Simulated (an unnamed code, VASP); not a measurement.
# InSe: VASP beside the unnamed code, part 2 of 2

Aim: how closely do two programs agree when they are given the same cell, functional and k mesh? The cell is taken from a series of VASP runs on this material, whose earlier steps may have relaxed, scaled or displaced it; both programs get it as it stands.

VASP 6.6.1 and the unnamed code.

So far: The starting structure; VASP: relaxation of cell and atoms, LDA.

### 3. The unnamed code: relaxation of cell and atoms, LDA

Level of this step: the unnamed code beside VASP: Kohn-Sham DFT, plane waves, LDA (unnamed code).

The unnamed code runs on its default PAW (the set named soft_2) files.

The same cell, functional (in two slightly different forms), mesh and smearing now go to the unnamed code, which takes its cutoff from its data sets.

Input file input.yaml:

```yaml
crystal:
  lattice:
    - [1.9890253529, 1.1483643229, 8.1274262919]
    - [-1.9890253529, 1.1483643229, 8.1274262919]
    - [0.0, -2.2967286459, 8.1274262919]
  atoms:
    - { symbol: In, position: [0.8876072909, 0.8876072909, 0.8876072909] }
    - { symbol: In, position: [0.0001739159, 0.0001739159, 0.0001739159] }
    - { symbol: Se, position: [0.1689998719, 0.1689998719, 0.1689998719] }
    - { symbol: Se, position: [0.3855189214, 0.3855189214, 0.3855189214] }
hamiltonian:
  xc: lda
  pseudopotentials: { kind: paw }
kpoints:
  mp_grid: { grid: [6, 6, 6] }
scf:
  occupations: { method: gaussian, width: 0.03 }
relax:
  f_tol: 0.01
  max_steps: 60
  cell: { stress_tol: 0.05 }
output:
  forces: true
  stress: true
  write_density: true
  write_potential: true
  elf: true
  volumetric_format: npy
```

Run with:

```console
dft run input.yaml --threads 4 --pin off --max-ram 9216MiB --backend cpu --events-out ev --progress --plain --runs-dir out
```

Numbers of over 12 decimals in the logs are rounded to 6 here.

Log:

```text
basis.fft_grid_basis auto: the FFT boxes are laid along the combinations [[1, -1, 0], [0, 1, 0], [0, -1, 1]] of the cell's own vectors, 3.978, 8.446 and 3.978 Å long. The dense box has 27×60×27 points. Along the cell's own vectors, as sized, it would have 60×60×60, 4.94 times as many. Of the 6 symmetry operations that the crystal satisfies within crystal.symmetry.tolerance (time reversal apart; of a slab, those that  [...]
Engine: dft, aarch64-unknown-linux-gnu
Pseudopotentials: kind: paw
Pseudopotential: In, paw, valence charge 13, recommended cutoff 420 eV (normal), In.paw
Pseudopotential: Se, paw, valence charge 16, recommended cutoff 420 eV (normal), Se.paw
Functional definition: SPW92
  exchange = slater_x
  correlation = pw_c
Crystal: 4 atoms, lattice volume = 111.384 Å³
Basis set: ecut = 420 eV, 2205 PW (Γ), FFT grids on a1−a2, a2, −a2+a3
Bands: 35, of which v1, the nominal top of the filled ones, is band 29 counted from 1 (28 counted from 0)
Symmetry: 6 space group operations
Space group: R3m (ITA 160), of the structure as read, at distance tolerance 4.8e-5 Å
k-points: 32 of 216 (time reversal used)
Non-local potential: In, projectors of the file, l = 0: 2, l = 1: 2, l = 2: 2, l = 3: 2
Non-local potential: Se, projectors of the file, l = 0: 2, l = 1: 2, l = 2: 3, l = 3: 1
PAW form: soft (Blöchl's): semilocal exchange-correlation on the pseudo side does not see the compensation charge
PAW frozen core: In, regenerated for the run's functional, and the local potential with it (the file was generated under x = pbe(κ = 0.804, μ = 0.219515), c = pbe(β = 0.066725))
PAW frozen core: Se, regenerated for the run's functional, and the local potential with it (the file was generated under x = pbe(κ = 0.804, μ = 0.219515), c = pbe(β = 0.066725))
PAW one-centre angular grid: In, 590 points (default); XC on 64 Gauss nodes
PAW one-centre angular grid: Se, 590 points (default); XC on 64 Gauss nodes
Initial density: superposition of atomic densities (neutral atoms: chi_scale 0, normalization atom), corrected by the library's trained network
Initial wavefunctions: pseudopotential atomic-orbital guess
Functional: x = slater, c = lda
SCF iter   1: F=—  HF=-21682.760984 eV  |F-HF|=—  |Δ(HF+E_count)|=         —  Δρ=6.89e-3  dr2=5.58e-2  ethr=1.77e-3  ⟨swp⟩=6.9  Hψ=4904  notcnv=0
preconditioner: auto → Resta (q_TF=auto, 2.447 Å⁻¹)  ε∞=3.4  [insulator: Δε(μ)=0.165 eV  Ē_g=13.923 eV  σ=0.030 eV  W_gap=1.00  n_scr=30 (ndim 8)  ℏωp=21.7 eV  f_vac=0.064  D(μ)=0.00/eV (n_scr^D=0)  ε∞_Penn≈3.4]
SCF iter   2: F=—  HF=-21682.746953 eV  |F-HF|=—  |Δ(HF+E_count)|=   1.40e-2  Δρ=2.88e-3  dr2=5.06e-3  ethr=9.62e-5  ⟨swp⟩=3.9  Hψ=2173  notcnv=0  defer=37
SCF iter   3: F=—  HF=-21682.745849 eV  |F-HF|=—  |Δ(HF+E_count)|=   1.10e-3  Δρ=9.24e-4  dr2=7.21e-4  ethr=8.72e-6  ⟨swp⟩=2.0  Hψ=1403  notcnv=0  defer=37
SCF iter   4: F=—  HF=-21682.745759 eV  |F-HF|=—  |Δ(HF+E_count)|=   8.95e-5  Δρ=2.30e-4  dr2=5.52e-5  ethr=1.24e-6  ⟨swp⟩=2.0  Hψ=1254  notcnv=0  defer=37
SCF iter   5: F=—  HF=-21682.745756 eV  |F-HF|=—  |Δ(HF+E_count)|=   2.95e-6  Δρ=4.65e-5  dr2=2.42e-6  ethr=9.51e-8  ⟨swp⟩=3.0  Hψ=2001  notcnv=0  defer=37
SCF iter   6: F=—  HF=-21682.745757 eV  |F-HF|=—  |Δ(HF+E_count)|=   7.94e-7  Δρ=9.69e-6  dr2=1.44e-7  ethr=4.17e-9  ⟨swp⟩=2.0  Hψ=2002  notcnv=0  defer=37
SCF iter   7: F=-21682.745757 eV  HF=-21682.745757 eV  |F-HF|=1.01e-9  |Δ(HF+E_count)|=   3.42e-8  Δρ=3.75e-6  dr2=2.13e-8  ethr=1.72e-10  ⟨swp⟩=8.0  Hψ=7680  notcnv=0
SCF 1 converged in 7 iterations: F = -21682.745757 eV  dr2 = 2.13e-8
  greatest PAW one-centre occupation: 1.000 electrons in one spin orbital (limit 2), on the Se atom at site 2 (counted from 0), in its partial waves of l = 2
relax step   1: F+E_penalty+E_count = -21682.74575715 eV  Δ(F+E_penalty+E_count) = +0.000e0 eV  max|allowed force component| = 2.392e-2 eV/Å  Δτ_max = 0.0000 Å  P = -0.127 GPa  Ω = 111.384 Å³  (7 SCF iters, dr2 threshold 1.00e-7 eV, accepted)
[...]
relax step   2: F+E_penalty+E_count = -21682.74571037 eV  Δ(F+E_penalty+E_count) = +4.677e-5 eV  max|allowed force component| = 3.012e-2 eV/Å  Δτ_max = 0.0084 Å  P = +0.101 GPa  Ω = 111.234 Å³  energy of the carried Pulay correction = +2.689e-5 eV  (5 SCF iters, dr2 threshold 5.66e-8 eV, rejected (line search))
[...]
relax step   3: F+E_penalty+E_count = -21682.74591137 eV  Δ(F+E_penalty+E_count) = -1.542e-4 eV  max|allowed force component| = 7.762e-4 eV/Å  Δτ_max = 0.0010 Å  P = +0.010 GPa  Ω = 111.158 Å³  energy of the carried Pulay correction = +4.043e-5 eV  (8 SCF iters, accepted)
[...]
relax step   4: F+E_penalty+E_count = -21682.74587685 eV  Δ(F+E_penalty+E_count) = +3.452e-5 eV  max|allowed force component| = 7.808e-4 eV/Å  Δτ_max = 0.0000 Å  P = +0.010 GPa  Ω = 111.158 Å³  stress off target by 1.14e-2 GPa  SCF on the basis re-selected at this cell (its energy is not comparable with the rows above)  (4 SCF iters)
basis re-selected at this cell: Δ(F+E_penalty+E_count) = +3.452e-5 eV, ΔP = +0.000 GPa vs the last step (what re-selecting the basis moved, of the pressure what is left beyond the Pulay correction that the steps carried, after the strain that the cell walked since its last selection, with what the two solves' SCF thresholds leave and, on support functions, any second-order correction that the steps lacked; it is no m [...]
SCF converged after 4 iterations
Free energy (F): -21682.745877 eV
Harris-Foulkes:  -21682.745877 eV  (|F-HF|=7.28e-12)
Internal energy: -21682.745877 eV  (E = F + TS)
E sigma→0 (E₀):  -21682.745877 eV
Entropy (-TS):   -0.000000 eV (-0.000 meV/atom)
Fermi energy:    7.816486 eV
--- Per-component energies (eV) ---
  E_band       = -899.898212
  E_kinetic    = 726.851657
  E_local      = -7732.129749  (includes V_loc(G=0)·N_el)
  E_nonlocal   = -437.840830
  E_hartree    = 3561.434241
  E_xc         = -634.430881
  E_vxc        = -399.418597  (∫ρ·V_xc dr)
  E_paw        = -11685.111243  (= ΣΔE_a)
  E_vpaw       = -180.228053  (= ΣTr[D̂ρ^β])
  E_aug_tail   = -0.001150  (compensation charges beyond the density's cutoff)
  E_ewald      = -5486.521718
  E_core_change = 5.003797  (= ΣΔE_core)
  E_smearing   = -0.000000  (= −TS)
  E_closure    = 0.000000  (closes the sum)
  Σ components = -21682.745877   (vs F -21682.745877, Δ=0.00e0)
--- Forces (eV/Å), atoms counted from 1 ---
  atom   1  In     0.00000000    -0.00000000     0.00041468
  atom   2  In     0.00000000     0.00000000    -0.00078044
  atom   3  Se    -0.00000000    -0.00000000     0.00055627
  atom   4  Se    -0.00000000     0.00000000    -0.00018896
  max |Σ_I F_I| component: 1.55e-6 eV/Å
--- Stress (GPa, compression-positive) ---
        0.011446       0.000000       0.000000
        0.000000       0.011446       0.000000
        0.000000       0.000000       0.006047
  P = ⅓ Tr σ = 0.0096 GPa (0.096 kbar)
--- Band table (eV; the first three rows and the last of 32) ---
  k-point 0: bands = [... 25 lower, 6.2488, 6.2488, 6.4226, 6.4226, 9.4221, 9.6341, 11.9028, 11.9028, ... 2 higher]
  k-point 1: bands = [... 25 lower, 5.8302, 5.9029, 6.1399, 6.5339, 9.7721, 10.2464, 11.2853, 12.0768, ... 2 higher]
  k-point 2: bands = [... 25 lower, 5.3738, 5.5595, 5.6122, 6.3426, 8.9823, 9.6584, 11.3080, 11.8725, ... 2 higher]
  k-point 31: bands = [... 25 lower, 6.1704, 6.5123, 6.5123, 7.7256, 7.9074, 9.6923, 11.7823, 11.7823, ... 2 higher]
--- Relaxed structure (3 steps of the walk, 2 accepted, 1 SCFs on fresh bases) ---
  F+E_penalty+E_count = -21682.74587685 eV   max|allowed force component| = 7.808e-4 eV/Å   (the final SCF, on the basis selected at the relaxed cell)
  cell:  # Å, volume = 111.1578 Å³
    - [1.988049, 1.147800, 8.118862]
    - [-1.988049, 1.147800, 8.118862]
    - [0, -2.295601, 8.118862]
  atoms:
    - { symbol: In, position: [0.887599, 0.887599, 0.887599] }
    - { symbol: In, position: [0.000184413, 0.000184413, 0.000184413] }
    - { symbol: Se, position: [0.169038, 0.169038, 0.169038] }
    - { symbol: Se, position: [0.385478, 0.385478, 0.385478] }
```

Run time: 12 s. Hardware: 4 threads of Arm Neoverse V1, shared host; peak memory 0.45 GiB.

### 4. Differences

Known differences besides the potentials themselves: the two LDA forms differ slightly; both relaxations stop at a tolerance, which leaves soft axes loose, and VASP keeps its plane-wave basis; the data sets hold 58 valence electrons in the unnamed code (default PAW (the set named soft_2) files) and 38 in VASP; the cutoff is 420 eV in the unnamed code and 450 eV in VASP; VASP's log shows a relativistic correction to its local exchange, the unnamed code's none; the unnamed code adds a Pulay correction to the stress that steers its cell, VASP none. Total energies have different zeros and are not compared.

Compared:

| quantity | unnamed code | VASP | difference |
| --- | --- | --- | --- |
| volume (Å³) | 111.16 | 111.44 | -0.25 % |
| edge a after relaxation, in the typed setting (Å) | 8.437 | 8.447 | -0.12 % |

The walks stopped with 0.01 GPa left in the unnamed code and 0.00 GPa in VASP; each walk ends within a tolerance, so the volume difference is uncertain by about these residues over the bulk modulus, most in soft cells.

### 5. What came out

```json
{"difference in volume (relaxation of cell and atoms, LDA)": "-0.25 %"}
```

The difference in volume is -0.25 % (relaxation of cell and atoms, LDA), within the 1.2 % picked in this series as the mark of a large difference, as far as the stopping tolerances let one tell. How closely two codes agree says nothing of how well the functional describes the real material.

[Lines on the potential files, build, host, timing and source positions are cut from VASP's logs without a mark.]

[Logs are printed without paths, hosts, clocks, repeated set-up lines and the standing remarks that a program may print on its own settings, such as how far it seeks lower states.]

[Hosts, paths, dates, database ids (printed as entryN), source tags and the programs' standing remarks are cut or masked in the printed files.]
